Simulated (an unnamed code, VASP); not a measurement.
# HfO2 in two plane-wave programs, part 2 of 3

Wanted: the spread between two codes on one cell, functional and k mesh. The cell is taken from a series of runs on this material, whose earlier steps may have relaxed, scaled, displaced or heated it; both programs get it as it stands.

VASP 6.6.1 and the unnamed code.

So far: Set-up; the unnamed code: zone-centre phonons, PBEsol.

**3. VASP: zone-centre phonons, PBEsol**

Level of this step: PBEsol; plane waves and PAW (O, Hf_pv) (VASP).

The same cell, functional and mesh now go to VASP, with its own data sets.

Lines of VASP's logs that name or quote its potential files are left out.

Input file INCAR:

```
SYSTEM = HfO2
PREC = Accurate
ENCUT = 600
EDIFF = 1E-08
NELM = 120
ISMEAR = 0
SIGMA = 0.01
LREAL = .FALSE.
ALGO = Normal
GGA = PS
NBANDS = 17
LASPH = .TRUE.
LORBIT = 11
LWAVE = .FALSE.
LCHARG = .FALSE.
ISIF = 2
IBRION = 8
LEPSILON = .TRUE.
GGA_COMPAT = .FALSE.
EFERMI = MIDGAP
KPAR = 2
```

Input file POSCAR:

```
HfO2
1.0
    0.0000000000      2.5396819082      2.4213642744
    2.5396819082      0.0000000000      2.4213642744
    2.5396819082      2.5396819082      0.0000000000
O Hf
2 1
Direct
    0.2500000000      0.2500000000      0.2500000000
    0.7500000000      0.7500000000      0.7500000000
    0.0000000000      0.0000000000      0.0000000000
```

Input file KPOINTS:

```
Automatic mesh
0
Gamma
8 8 8
0 0 0
```

PAW data sets: O and Hf_pv (PBE family, release 64).

On the command line:

```bash
$ mpirun -np 2 vasp_std
```

The log of the run:

```text
[banner, memory and clock lines left out]
running    2 mpi-ranks, on    1 nodes
 distrk:  each k-point on    1 cores,    2 groups
 distr:  one band on    1 cores,    1 groups

 POSCAR found type information on POSCAR O Hf
 POSCAR found :  2 types and       3 ions
|                                                                             |
|               ----> ADVICE to this user running VASP <----                  |
|                                                                             |
|     You enforced a specific xc type in the INCAR file but a different       |
|     [... a line on the potential file left out ...]
|     I HOPE YOU KNOW WHAT YOU ARE DOING!                                     |
|                                                                             |

 LDA part: xc-table for (Slater+PW92), standard interpolation
 POSCAR, INCAR and KPOINTS ok, starting setup
 FFT: planning ... GRIDC
 FFT: planning ... GRID_SOFT
 FFT: planning ... GRID
 WAVECAR not read
 entering main loop
       N       E                     dE             d eps       ncg     rms          rms(c)
DAV:   1     0.101305005818E+03    0.10131E+03   -0.13858E+04  2006   0.144E+03
DAV:   2    -0.328222189168E+02   -0.13413E+03   -0.13063E+03  2732   0.317E+02
DAV:   3    -0.367582523843E+02   -0.39360E+01   -0.39281E+01  2290   0.495E+01
DAV:   4    -0.367810966882E+02   -0.22844E-01   -0.22840E-01  2636   0.411E+00
DAV:   5    -0.367812384407E+02   -0.14175E-03   -0.14174E-03  2341   0.296E-01    0.536E+01
DAV:   6    -0.317203264727E+02    0.50609E+01   -0.20143E+01  2068   0.326E+01    0.449E+01
DAV:   7    -0.316071365232E+02    0.11319E+00   -0.67335E-01  2289   0.706E+00    0.294E+01
DAV:   8    -0.315784225536E+02    0.28714E-01   -0.19451E-01  2041   0.430E+00    0.756E+00
DAV:   9    -0.315643269406E+02    0.14096E-01   -0.44692E-02  2107   0.184E+00    0.243E+00
DAV:  10    -0.315641576895E+02    0.16925E-03   -0.29406E-03  2329   0.428E-01    0.826E-02
DAV:  11    -0.315641555730E+02    0.21165E-05   -0.14913E-04  2410   0.105E-01    0.141E-01
DAV:  12    -0.315641591586E+02   -0.35856E-05   -0.21185E-05  2249   0.342E-02    0.327E-02
DAV:  13    -0.315641596148E+02   -0.45622E-06   -0.70439E-07  2492   0.730E-03    0.675E-03
DAV:  14    -0.315641596789E+02   -0.64078E-07   -0.38598E-08  2306   0.158E-03    0.737E-04
DAV:  15    -0.315641596727E+02    0.62096E-08   -0.47365E-09  1503   0.527E-04
   1 F= -.31564160E+02 E0= -.31564160E+02  d E =0.000000E+00
 Linear response reoptimize wavefunctions to high precision
DAV:   1    -0.315641596714E+02    0.13047E-08   -0.32214E-10  1335   0.149E-04
DAV:   2    -0.315641596713E+02    0.32287E-10   -0.18292E-11  1064   0.375E-05
 Linear response G [H, r] |phi>, progress :
  Direction:   1
       N       E                     dE             d eps       ncg     rms
RMM:   1    -0.905429694372E+02   -0.90543E+02    0.74283E+02  2937   0.190E+02
RMM:   2    -0.898362413017E+02    0.70673E+00   -0.19160E+01  3211   0.294E+01
RMM:   3    -0.898642322373E+02   -0.27991E-01   -0.90311E-01  3978   0.400E+00
RMM:   4    -0.898703023359E+02   -0.60701E-02   -0.60661E-02  4094   0.859E-01
RMM:   5    -0.898710392835E+02   -0.73695E-03   -0.49246E-03  4145   0.200E-01
RMM:   6    -0.898710708297E+02   -0.31546E-04   -0.43677E-04  4105   0.496E-02
RMM:   7    -0.898710728447E+02   -0.20150E-05   -0.47136E-05  4123   0.134E-02
RMM:   8    -0.898710726901E+02    0.15461E-06    0.13696E-04  3713   0.440E-03
RMM:   9    -0.898710728470E+02   -0.15688E-06    0.22598E-04  3516   0.209E-03
RMM:  10    -0.898710728278E+02    0.19223E-07    0.74161E-05  3261   0.143E-03
RMM:  11    -0.898710729086E+02   -0.80842E-07    0.16873E-05  2855   0.123E-03
RMM:  12    -0.898710728096E+02    0.99001E-07   -0.10519E-04  2541   0.118E-03
RMM:  13    -0.898710727283E+02    0.81312E-07    0.96216E-05  2383   0.116E-03
RMM:  14    -0.898710728473E+02   -0.11900E-06    0.36708E-05  2305   0.114E-03
 Linear response G [H, r] |phi>, progress :
  Direction:   2
       N       E                     dE             d eps       ncg     rms
RMM:   1    -0.884612888801E+02   -0.88461E+02    0.71128E+02  2953   0.187E+02
RMM:   2    -0.883748623543E+02    0.86427E-01   -0.17790E+01  3223   0.286E+01
RMM:   3    -0.883986271277E+02   -0.23765E-01   -0.78305E-01  3963   0.385E+00
RMM:   4    -0.884019430385E+02   -0.33159E-02   -0.52560E-02  4058   0.833E-01
RMM:   5    -0.884023619357E+02   -0.41890E-03   -0.49673E-03  4129   0.202E-01
RMM:   6    -0.884024027784E+02   -0.40843E-04   -0.42942E-04  4082   0.497E-02
RMM:   7    -0.884024050941E+02   -0.23158E-05   -0.70137E-05  4086   0.135E-02
RMM:   8    -0.884024053839E+02   -0.28980E-06    0.30141E-05  3716   0.434E-03
RMM:   9    -0.884024055164E+02   -0.13245E-06    0.55141E-05  3444   0.196E-03
[...]
RMM:   9    -0.405624881896E+00   -0.73944E-05   -0.89543E-08  5749   0.771E-04    0.263E-04
RMM:  10    -0.405625858177E+00   -0.97628E-06   -0.13668E-07  5426   0.231E-04    0.966E-05
RMM:  11    -0.405626348717E+00   -0.49054E-06   -0.44129E-08  4314   0.108E-04    0.154E-05
RMM:  12    -0.405626347038E+00    0.16789E-08   -0.42454E-08  2588   0.719E-05    0.120E-05
 change of polarisation eV/A/(eV/A) component  1 :     0.766     0.006    -0.001
[...]
change of polarisation eV/A/(eV/A) component  3 :     0.004     0.005     0.712
 dielectric tensor                  component  3 :     0.021     0.028     5.125
 Linear response DOF=           4
 Linear response progress:
  Degree of freedom:   1/  4
       N       E                     dE             d eps       ncg     rms          rms(c)
RMM:   1    -0.374723036853E+00   -0.37472E+00    0.23310E-01 11040   0.380E+00
RMM:   2    -0.362925193952E+00    0.11798E-01   -0.11248E-02  7923   0.705E-01    0.755E-01
RMM:   3    -0.364284828708E+00   -0.13596E-02   -0.89687E-04  7509   0.188E-01    0.454E-01
RMM:   4    -0.366536472113E+00   -0.22516E-02   -0.76423E-04  7580   0.183E-01    0.490E-02
RMM:   5    -0.366282081363E+00    0.25439E-03   -0.35992E-05  8683   0.357E-02    0.288E-02
RMM:   6    -0.366241748359E+00    0.40333E-04   -0.16794E-06  9237   0.638E-03    0.262E-02
RMM:   7    -0.366237195119E+00    0.45532E-05   -0.12589E-07  9132   0.176E-03    0.122E-02
RMM:   8    -0.366233241508E+00    0.39536E-05   -0.84969E-08  8943   0.221E-03    0.603E-03
RMM:   9    -0.366235783757E+00   -0.25422E-05   -0.24244E-08  9119   0.370E-04    0.178E-03
RMM:  10    -0.366236025339E+00   -0.24158E-06   -0.62569E-09  9721   0.125E-04    0.631E-04
RMM:  11    -0.366235811959E+00    0.21338E-06    0.33371E-08  9969   0.715E-05    0.449E-04
RMM:  12    -0.366235832677E+00   -0.20718E-07   -0.24093E-08 10080   0.499E-05    0.515E-05
RMM:  13    -0.366235840575E+00   -0.78982E-08   -0.38145E-08  9350   0.412E-05    0.164E-05
 first order change of Fermi-energy  -0.10987E-03
 force on displaced ion       1 direction 1 : -11.177   0.000   0.000
 Born effective charge ion    1 direction 1 :  -2.823   0.000   0.000
 Linear response progress:
  Degree of freedom:   2/  4
       N       E                     dE             d eps       ncg     rms          rms(c)
RMM:   1    -0.375210856922E+00   -0.37521E+00    0.22210E-01  6863   0.376E+00
RMM:   2    -0.363217452822E+00    0.11993E-01   -0.11301E-02  4970   0.692E-01    0.704E-01
RMM:   3    -0.364642315434E+00   -0.14249E-02   -0.83023E-04  4743   0.177E-01    0.428E-01
RMM:   4    -0.366896673729E+00   -0.22544E-02   -0.67128E-04  4750   0.172E-01    0.433E-02
RMM:   5    -0.366642956690E+00    0.25372E-03   -0.33279E-05  5269   0.342E-02    0.269E-02
RMM:   6    -0.366616537031E+00    0.26420E-04   -0.14518E-06  5807   0.612E-03    0.252E-02
RMM:   7    -0.366612621340E+00    0.39157E-05   -0.78300E-08  5693   0.136E-03    0.169E-02
RMM:   8    -0.366610714343E+00    0.19070E-05   -0.12883E-07  5472   0.298E-03    0.107E-02
RMM:   9    -0.366613770401E+00   -0.30561E-05   -0.12176E-08  5560   0.473E-04    0.414E-03
RMM:  10    -0.366614506435E+00   -0.73603E-06    0.29343E-09  5827   0.141E-04    0.429E-04
RMM:  11    -0.366614497551E+00    0.88835E-08    0.22660E-09  5839   0.966E-05    0.111E-03
 first order change of Fermi-energy   0.18992E-03
 force on displaced ion       1 direction 3 :   0.000   0.000 -14.361
 Born effective charge ion    1 direction 3 :   0.000   0.000  -2.667
 Linear response progress:
  Degree of freedom:   3/  4
       N       E                     dE             d eps       ncg     rms          rms(c)
RMM:   1    -0.232679315958E+00   -0.23268E+00    0.22465E+00  3965   0.972E+00
RMM:   2    -0.224900926416E+00    0.77784E-02   -0.28669E-02  4865   0.116E+00    0.877E-01
RMM:   3    -0.224033046414E+00    0.86788E-03   -0.10099E-03  5879   0.159E-01    0.469E-01
RMM:   4    -0.223327161202E+00    0.70589E-03   -0.12195E-04  6343   0.693E-02    0.201E-01
RMM:   5    -0.222960977513E+00    0.36618E-03   -0.20323E-05  6411   0.322E-02    0.210E-02
RMM:   6    -0.222976040212E+00   -0.15063E-04   -0.29214E-06  6587   0.986E-03    0.170E-02
RMM:   7    -0.222978534965E+00   -0.24948E-05   -0.75508E-07  7120   0.243E-03    0.121E-02
RMM:   8    -0.222974151531E+00    0.43834E-05   -0.48454E-06  6247   0.113E-03    0.667E-04
RMM:   9    -0.222973644942E+00    0.50659E-06   -0.24873E-06  7328   0.389E-04    0.282E-04
RMM:  10    -0.222974013012E+00   -0.36807E-06   -0.18459E-06  6710   0.157E-04    0.319E-05
RMM:  11    -0.222974048205E+00   -0.35193E-07   -0.81589E-07  7143   0.759E-05    0.544E-05
RMM:  12    -0.222974065349E+00   -0.17144E-07   -0.47406E-07  7107   0.461E-05    0.213E-05
RMM:  13    -0.222974072899E+00   -0.75501E-08   -0.25322E-07  6495   0.344E-05    0.274E-05
RMM:  14    -0.222974075385E+00   -0.24865E-08   -0.14618E-07  5446   0.294E-05    0.836E-06
RMM:  15    -0.222974076126E+00   -0.74081E-09   -0.81257E-08  4786   0.272E-05    0.450E-06
 first order change of Fermi-energy   0.19622E-03
 force on displaced ion       3 direction 1 :  -6.493   0.000   0.000
 Born effective charge ion    3 direction 1 :   5.645   0.000   0.000
 Linear response progress:
  Degree of freedom:   4/  4
       N       E                     dE             d eps       ncg     rms          rms(c)
RMM:   1    -0.232639391139E+00   -0.23264E+00    0.21969E+00  2505   0.955E+00
RMM:   2    -0.225624425141E+00    0.70150E-02   -0.28691E-02  3025   0.115E+00    0.788E-01
RMM:   3    -0.224807992850E+00    0.81643E-03   -0.94933E-04  3581   0.152E-01    0.414E-01
RMM:   4    -0.224143991142E+00    0.66400E-03   -0.10872E-04  3845   0.641E-02    0.186E-01
RMM:   5    -0.223763406598E+00    0.38058E-03   -0.20343E-05  3854   0.331E-02    0.185E-02
RMM:   6    -0.223774629944E+00   -0.11223E-04   -0.26611E-06  4010   0.942E-03    0.148E-02
RMM:   7    -0.223776965806E+00   -0.23359E-05   -0.33440E-07  4318   0.232E-03    0.108E-02
RMM:   8    -0.223773125496E+00    0.38403E-05   -0.40427E-06  3777   0.112E-03    0.380E-04
RMM:   9    -0.223772593471E+00    0.53203E-06   -0.40609E-06  4419   0.410E-04    0.307E-04
RMM:  10    -0.223773023982E+00   -0.43051E-06   -0.24352E-06  4086   0.173E-04    0.713E-05
RMM:  11    -0.223773103063E+00   -0.79081E-07   -0.12222E-06  4312   0.902E-05    0.752E-05
RMM:  12    -0.223773127413E+00   -0.24350E-07   -0.66867E-07  4315   0.632E-05    0.262E-05
RMM:  13    -0.223773135093E+00   -0.76796E-08   -0.31827E-07  3837   0.514E-05    0.312E-05
RMM:  14    -0.223773138325E+00   -0.32319E-08   -0.13637E-07  3176   0.466E-05    0.116E-05
RMM:  15    -0.223773140114E+00   -0.17889E-08   -0.54560E-08  2852   0.444E-05    0.136E-06
 first order change of Fermi-energy  -0.27952E-03
 force on displaced ion       3 direction 3 :   0.000   0.000  -6.727
 Born effective charge ion    3 direction 3 :   0.000   0.000   5.334
 Born effective charges drift removed
 Linear response finished
```

(Continued in part 3 of 3.)

[Lines on the potential files, build, host, timing and source positions are cut from VASP's logs without a mark.]

[Logs are printed without paths, hosts, clocks, repeated set-up lines and the standing remarks that a program may print on its own settings, such as how far it seeks lower states.]

[Hosts, paths, dates, database ids (printed as entryN), source tags and the programs' standing remarks are cut or masked in the printed files.]

[VASP runs that did not converge can be left out without a line of their own.]
